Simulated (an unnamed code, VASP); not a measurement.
# WO3 in two plane-wave programs

Aim: how closely do two programs agree when they are given the same cell, functional and k mesh?

Calculated with the unnamed code; plane waves, with VASP 6.6.1 beside it; single point at LDA.

**1. Starting point**

The structure is hexagonal, space group P6_3cm (No. 185). Conventional cell: a = 7.509 Å, b = 7.509 Å, c = 7.744 Å, α = 90.00°, β = 90.00°, γ = 120.00°. Nearest to W lie 6 O at 1.80 to 2.09 Å. Nearest to O lie 2 W at 1.80 to 2.09 Å. Nearest to O lie 2 W at 1.83 to 2.04 Å. Farther neighbours and most contacts between anions are not listed.

**2. VASP: single point, LDA**

A single point gives forces, pressure and levels at one fixed geometry, so differences don't come from the geometry; what else differs is listed under the comparison.

Lines of VASP's logs that name or quote its potential files are left out.

Input file INCAR:

```
SYSTEM = WO3
PREC = Accurate
ENCUT = 520
EDIFF = 1E-07
NELM = 100
ISMEAR = 0
SIGMA = 0.01
LREAL = Auto
ALGO = Fast
GGA = CA
NBANDS = 96
LASPH = .TRUE.
LORBIT = 11
LWAVE = .FALSE.
LCHARG = .FALSE.
KPAR = 4
NCORE = 2
```

Input file POSCAR:

```
WO3
1.0
    7.5094358510      0.0000000000      0.0000000000
   -3.7547179255      6.5033622151      0.0000000000
    0.0000000000      0.0000000000      7.7441220000
W O
6 18
Direct
    0.4770418812      0.4770418812      0.2705211882
    0.5229581188      0.0000000000      0.2705211882
    0.0000000000      0.5229581188      0.2705211882
    0.5229581188      0.5229581188      0.7705211882
    0.4770418812      0.0000000000      0.7705211882
    0.0000000000      0.4770418812      0.7705211882
    0.4978945442      0.4978945442      0.5018634555
    0.5021054558      0.0000000000      0.5018634555
    0.0000000000      0.5021054558      0.5018634555
    0.5021054558      0.5021054558      0.0018634555
    0.4978945442      0.0000000000      0.0018634555
    0.0000000000      0.4978945442      0.0018634555
    0.7853012519      0.2176852820      0.2508081781
    0.4323840301      0.2146987481      0.2508081781
    0.7823147180      0.5676159699      0.2508081781
    0.2146987481      0.4323840301      0.2508081781
    0.5676159699      0.7823147180      0.2508081781
    0.2176852820      0.7853012519      0.2508081781
    0.2146987481      0.7823147180      0.7508081781
    0.5676159699      0.7853012519      0.7508081781
    0.2176852820      0.4323840301      0.7508081781
    0.7853012519      0.5676159699      0.7508081781
    0.4323840301      0.2176852820      0.7508081781
    0.7823147180      0.2146987481      0.7508081781
```

Input file KPOINTS:

```
Automatic mesh
0
Gamma
4 4 3
0 0 0
```

Potentials, in the order of the species: W and O (PBE family, release 64).

On the command line:

```sh
mpirun -np 8 vasp_std
```

Numbers of over 12 decimals in the logs are rounded to 6 here.

The log of the run:

```text
[banner, memory and clock lines left out]
running    8 mpi-ranks, on    1 nodes
 distrk:  each k-point on    2 cores,    4 groups
 distr:  one band on    2 cores,    1 groups

 POSCAR found type information on POSCAR W O
 POSCAR found :  2 types and      24 ions
|                                                                             |
|               ----> ADVICE to this user running VASP <----                  |
|                                                                             |
|     You enforced a specific xc type in the INCAR file but a different       |
|     [... a line on the potential file left out ...]
|     I HOPE YOU KNOW WHAT YOU ARE DOING!                                     |
|                                                                             |

 LDA part: xc-table for (Slater(with rela. corr.)+CA(PZ))
 , standard interpolation
 POSCAR, INCAR and KPOINTS ok, starting setup
 FFT: planning ... GRIDC
 FFT: planning ... GRID_SOFT
 FFT: planning ... GRID
 WAVECAR not read
 entering main loop
       N       E                     dE             d eps       ncg     rms          rms(c)
DAV:   1     0.981256311926E+03    0.98126E+03   -0.72862E+04  1536   0.137E+03
DAV:   2    -0.189454454789E+03   -0.11707E+04   -0.11209E+04  1984   0.356E+02
DAV:   3    -0.289436117403E+03   -0.99982E+02   -0.98842E+02  1792   0.107E+02
DAV:   4    -0.291395163239E+03   -0.19590E+01   -0.19506E+01  1864   0.168E+01
DAV:   5    -0.291447332275E+03   -0.52169E-01   -0.52132E-01  1816   0.243E+00    0.132E+02
RMM:   6    -0.240595413996E+03    0.50852E+02   -0.20738E+02  1624   0.408E+01    0.228E+01
RMM:   7    -0.238629357585E+03    0.19661E+01   -0.18643E+01  1641   0.184E+01    0.415E+01
RMM:   8    -0.238733600393E+03   -0.10424E+00   -0.50010E+00  1792   0.558E+00    0.273E+01
RMM:   9    -0.238634001394E+03    0.99599E-01   -0.69566E-01  1797   0.306E+00    0.231E+01
RMM:  10    -0.238525963231E+03    0.10804E+00   -0.37481E-01  1878   0.158E+00    0.101E+01
RMM:  11    -0.238516000690E+03    0.99625E-02   -0.86242E-02  2037   0.762E-01    0.759E+00
RMM:  12    -0.238511933478E+03    0.40672E-02   -0.15234E-02  2043   0.325E-01    0.427E+00
RMM:  13    -0.238506501724E+03    0.54318E-02   -0.94480E-03  1854   0.255E-01    0.140E+00
RMM:  14    -0.238506268376E+03    0.23335E-03   -0.26650E-03  1989   0.132E-01    0.108E+00
RMM:  15    -0.238506177064E+03    0.91312E-04   -0.83868E-04  2080   0.774E-02    0.190E-01
RMM:  16    -0.238506184026E+03   -0.69611E-05   -0.15932E-04  1928   0.349E-02    0.602E-02
RMM:  17    -0.238506188205E+03   -0.41799E-05   -0.59790E-05  2208   0.184E-02    0.525E-02
RMM:  18    -0.238506188216E+03   -0.10457E-07   -0.50216E-06  1971   0.658E-03    0.290E-02
RMM:  19    -0.238506188273E+03   -0.57440E-07   -0.10915E-06  1741   0.292E-03    0.949E-03
RMM:  20    -0.238506188351E+03   -0.77536E-07   -0.32570E-07  1427   0.174E-03
   1 F= -.23850619E+03 E0= -.23850619E+03  d E =-.675221E-21
```

From OUTCAR (step 2):

```text
ion  position               nearest neighbor table
   1  0.477  0.477  0.271-   7 1.80  16 1.83  14 1.83  15 2.04  17 2.04  10 2.09
   2  0.523  0.000  0.271-   8 1.80  17 1.83  13 1.83  14 2.04  18 2.04  11 2.09
   3  0.000  0.523  0.271-   9 1.80  15 1.83  18 1.83  16 2.04  13 2.04  12 2.09
   4  0.523  0.523  0.771-  10 1.80  22 1.83  20 1.83  21 2.04  23 2.04   7 2.09
   5  0.477  0.000  0.771-  11 1.80  23 1.83  19 1.83  20 2.04  24 2.04   8 2.09
   6  0.000  0.477  0.771-  12 1.80  21 1.83  24 1.83  22 2.04  19 2.04   9 2.09
   7  0.498  0.498  0.502-   1 1.80   4 2.09
   8  0.502  0.000  0.502-   2 1.80   5 2.09
   9  0.000  0.502  0.502-   3 1.80   6 2.09
  10  0.502  0.502  0.002-   4 1.80   1 2.09
  11  0.498  0.000  0.002-   5 1.80   2 2.09
  12  0.000  0.498  0.002-   6 1.80   3 2.09
  13  0.785  0.218  0.251-   2 1.83   3 2.04
  14  0.432  0.215  0.251-   1 1.83   2 2.04
  15  0.782  0.568  0.251-   3 1.83   1 2.04
  16  0.215  0.432  0.251-   1 1.83   3 2.04
  17  0.568  0.782  0.251-   2 1.83   1 2.04
  18  0.218  0.785  0.251-   3 1.83   2 2.04
  19  0.215  0.782  0.751-   5 1.83   6 2.04
  20  0.568  0.785  0.751-   4 1.83   5 2.04
  21  0.218  0.432  0.751-   6 1.83   4 2.04
  22  0.785  0.568  0.751-   4 1.83   6 2.04
  23  0.432  0.218  0.751-   5 1.83   4 2.04
  24  0.782  0.215  0.751-   6 1.83   5 2.04

  LATTYP: Found a hexagonal cell.
 ALAT       =     7.5094358510
 C/A-ratio  =     1.0312521678

 Subroutine GETGRP returns: Found 12 space group operations
 (whereof  6 operations were pure point group operations)

The static configuration has the point symmetry C_3v.
 The point group associated with its full space group is C_6v.

 Found      8 irreducible k-points:

   k-points           NKPTS =      8   k-points in BZ     NKDIM =      8   number of bands    NBANDS=     96

   dimension x,y,z NGX =    56 NGY =   56 NGZ =   60
   dimension x,y,z NGXF=   112 NGYF=  112 NGZF=  120

   ENCUT  =  520.0 eV  38.22 Ry    6.18 a.u.  13.96 13.96 14.40*2*pi/ulx,y,z

   NELECT =     144.0000    total number of electrons

 k-points in reciprocal lattice and weights: Automatic mesh
   0.00000000  0.00000000  0.00000000       0.021
   0.25000000  0.00000000  0.00000000       0.125
   0.50000000  0.00000000  0.00000000       0.062
   0.25000000  0.25000000  0.00000000       0.125
   0.00000000  0.00000000  0.33333333       0.042
   0.25000000  0.00000000  0.33333333       0.250
   0.50000000  0.00000000  0.33333333       0.125
   0.25000000  0.25000000  0.33333333       0.250

 average (electrostatic) potential at core
       1 -46.8476       2 -46.8476       3 -46.8476       4 -46.8476       5 -46.8476
       6 -46.8476       7 -74.8032       8 -74.8032       9 -74.8032      10 -74.8032
      11 -74.8032      12 -74.8032      13 -74.6960      14 -74.6960      15 -74.6960
      16 -74.6960      17 -74.6960      18 -74.6960      19 -74.6960      20 -74.6960
      21 -74.6960      22 -74.6960      23 -74.6960      24 -74.6960

 E-fermi :  -0.8389

 k-point     1 :       0.0000    0.0000    0.0000
  band No.  band energies     occupation
    ...
     68      -1.7963      2.00000
     69      -1.7963      2.00000
     70      -0.9235      2.00000
     71      -0.9025      2.00000
     72      -0.9025      2.00000
     73       0.7426      0.00000
     74       0.9327      0.00000
     75       0.9327      0.00000
     76       1.8947      0.00000
     77       1.8947      0.00000
    ...

 k-point     2 :       0.2500    0.0000    0.0000
  band No.  band energies     occupation
    ...
     68      -1.6551      2.00000
     69      -1.6247      2.00000
     70      -1.0575      2.00000
     71      -1.0273      2.00000
     72      -0.9101      2.00000
     73       0.8116      0.00000
     74       1.0345      0.00000
     75       1.0998      0.00000
     76       2.0450      0.00000
     77       2.0649      0.00000
    ...

 k-point     3 :       0.5000    0.0000    0.0000
  band No.  band energies     occupation
    ...
     68      -1.4597      2.00000
     69      -1.4475      2.00000
     70      -1.3944      2.00000
     71      -1.3134      2.00000
     72      -0.9110      2.00000
     73       0.8540      0.00000
     74       1.6678      0.00000
     75       1.7222      0.00000
     76       2.0164      0.00000
     77       2.0571      0.00000
    ...

  Total      -19.1049112    -19.1049112    -15.7141948      0.0000000      0.0000000      0.0000000
  in kB      -80.9353344    -80.9353344    -66.5710295      0.0000000      0.0000000      0.0000000
  external PRESSURE =     -76.1472327 kB  Pullay stress =       0.0000000 kB

  energy-cutoff  :      520.00
  volume of cell :      378.20
      direct lattice vectors                 reciprocal lattice vectors
     7.509435851  0.000000000  0.000000000     0.133165796  0.076883308  0.000000000
    -3.754717926  6.503362215  0.000000000     0.000000000  0.153766616  0.000000000
     0.000000000  0.000000000  7.744122000     0.000000000  0.000000000  0.129130197

 POSITION                                       TOTAL-FORCE (eV/Angst)
 -----------------------------------------------------------------------------------
      1.79116      3.10238      2.09495        -0.002591     -0.004487     -0.006739
      3.92712      0.00000      2.09495         0.005182     -0.000000     -0.006739
     -1.96356      3.40099      2.09495        -0.002591      0.004487     -0.006739
      1.96356      3.40099      5.96701         0.002591      0.004487     -0.006739
      3.58232      0.00000      5.96701        -0.005182     -0.000000     -0.006739
     -1.79116      3.10238      5.96701         0.002591     -0.004487     -0.006739
      1.86945      3.23799      3.88649        -0.000235     -0.000407     -0.001775
      3.77053      0.00000      3.88649         0.000470     -0.000000     -0.001775
     -1.88526      3.26537      3.88649        -0.000235      0.000407     -0.001775
      1.88526      3.26537      0.01443         0.000235      0.000407     -0.001775
      3.73891      0.00000      0.01443        -0.000470     -0.000000     -0.001775
     -1.86945      3.23799      0.01443         0.000235     -0.000407     -0.001775
      5.07982      1.41569      1.94229        -0.002203      0.001236      0.004257
      2.44083      1.39626      1.94229         0.002172      0.001290      0.004257
      3.74350      3.69141      1.94229         0.000031     -0.002526      0.004257
     -0.01121      2.81195      1.94229         0.000031      0.002526      0.004257
      1.32510      5.08768      1.94229        -0.002203     -0.001236      0.004257
     -1.31389      5.10710      1.94229         0.002172     -0.001290      0.004257
     -1.32510      5.08768      5.81435         0.002203     -0.001236      0.004257
      1.31389      5.10710      5.81435        -0.002172     -0.001290      0.004257
      0.01121      2.81195      5.81435        -0.000031      0.002526      0.004257
      3.76593      3.69141      5.81435        -0.000031     -0.002526      0.004257
      2.42961      1.41569      5.81435         0.002203      0.001236      0.004257
      5.06861      1.39626      5.81435        -0.002172      0.001290      0.004257
 -----------------------------------------------------------------------------------
    total drift:                                0.000001      0.000001      0.137568

  FREE ENERGIE OF THE ION-ELECTRON SYSTEM (eV)
  ---------------------------------------------------
  free  energy   TOTEN  =      -238.5061883508 eV

  energy  without entropy=     -238.5061883508  energy(sigma->0) =     -238.50618835

 total charge
# of ion       s       p       d       tot
------------------------------------------
    1        0.688   1.048   4.222   5.958
    2        0.688   1.048   4.222   5.958
    3        0.688   1.048   4.222   5.958
    4        0.688   1.048   4.222   5.958
    5        0.688   1.048   4.222   5.958
    6        0.688   1.048   4.222   5.958
    7        1.558   3.455   0.000   5.014
    8        1.558   3.455   0.000   5.014
    9        1.558   3.455   0.000   5.014
   10        1.558   3.455   0.000   5.014
   11        1.558   3.455   0.000   5.014
   12        1.558   3.455   0.000   5.014
   13        1.557   3.452   0.000   5.010
   14        1.557   3.452   0.000   5.010
   15        1.557   3.452   0.000   5.010
   16        1.557   3.452   0.000   5.010
   17        1.557   3.452   0.000   5.010
   18        1.557   3.452   0.000   5.010
   19        1.557   3.452   0.000   5.010
   20        1.557   3.452   0.000   5.010
   21        1.557   3.452   0.000   5.010
   22        1.557   3.452   0.000   5.010
   23        1.557   3.452   0.000   5.010
   24        1.557   3.452   0.000   5.010
--------------------------------------------------
tot         32.168  68.445  25.334 125.948

[... 3 further parts left out ...]
```

This run has no spin polarisation, although W can carry a moment. The data set W keeps the semicore shell frozen, which is cheaper and a little less accurate.

(Continued in part 2 of 2.)

[Lines on the potential files, build, host, timing and source positions are cut from VASP's logs without a mark.]

[Logs are printed without paths, hosts, clocks, repeated set-up lines and the standing remarks that a program may print on its own settings, such as how far it seeks lower states.]

[Hosts, paths, dates, database ids (printed as entryN), source tags and the programs' standing remarks are cut or masked in the printed files.]
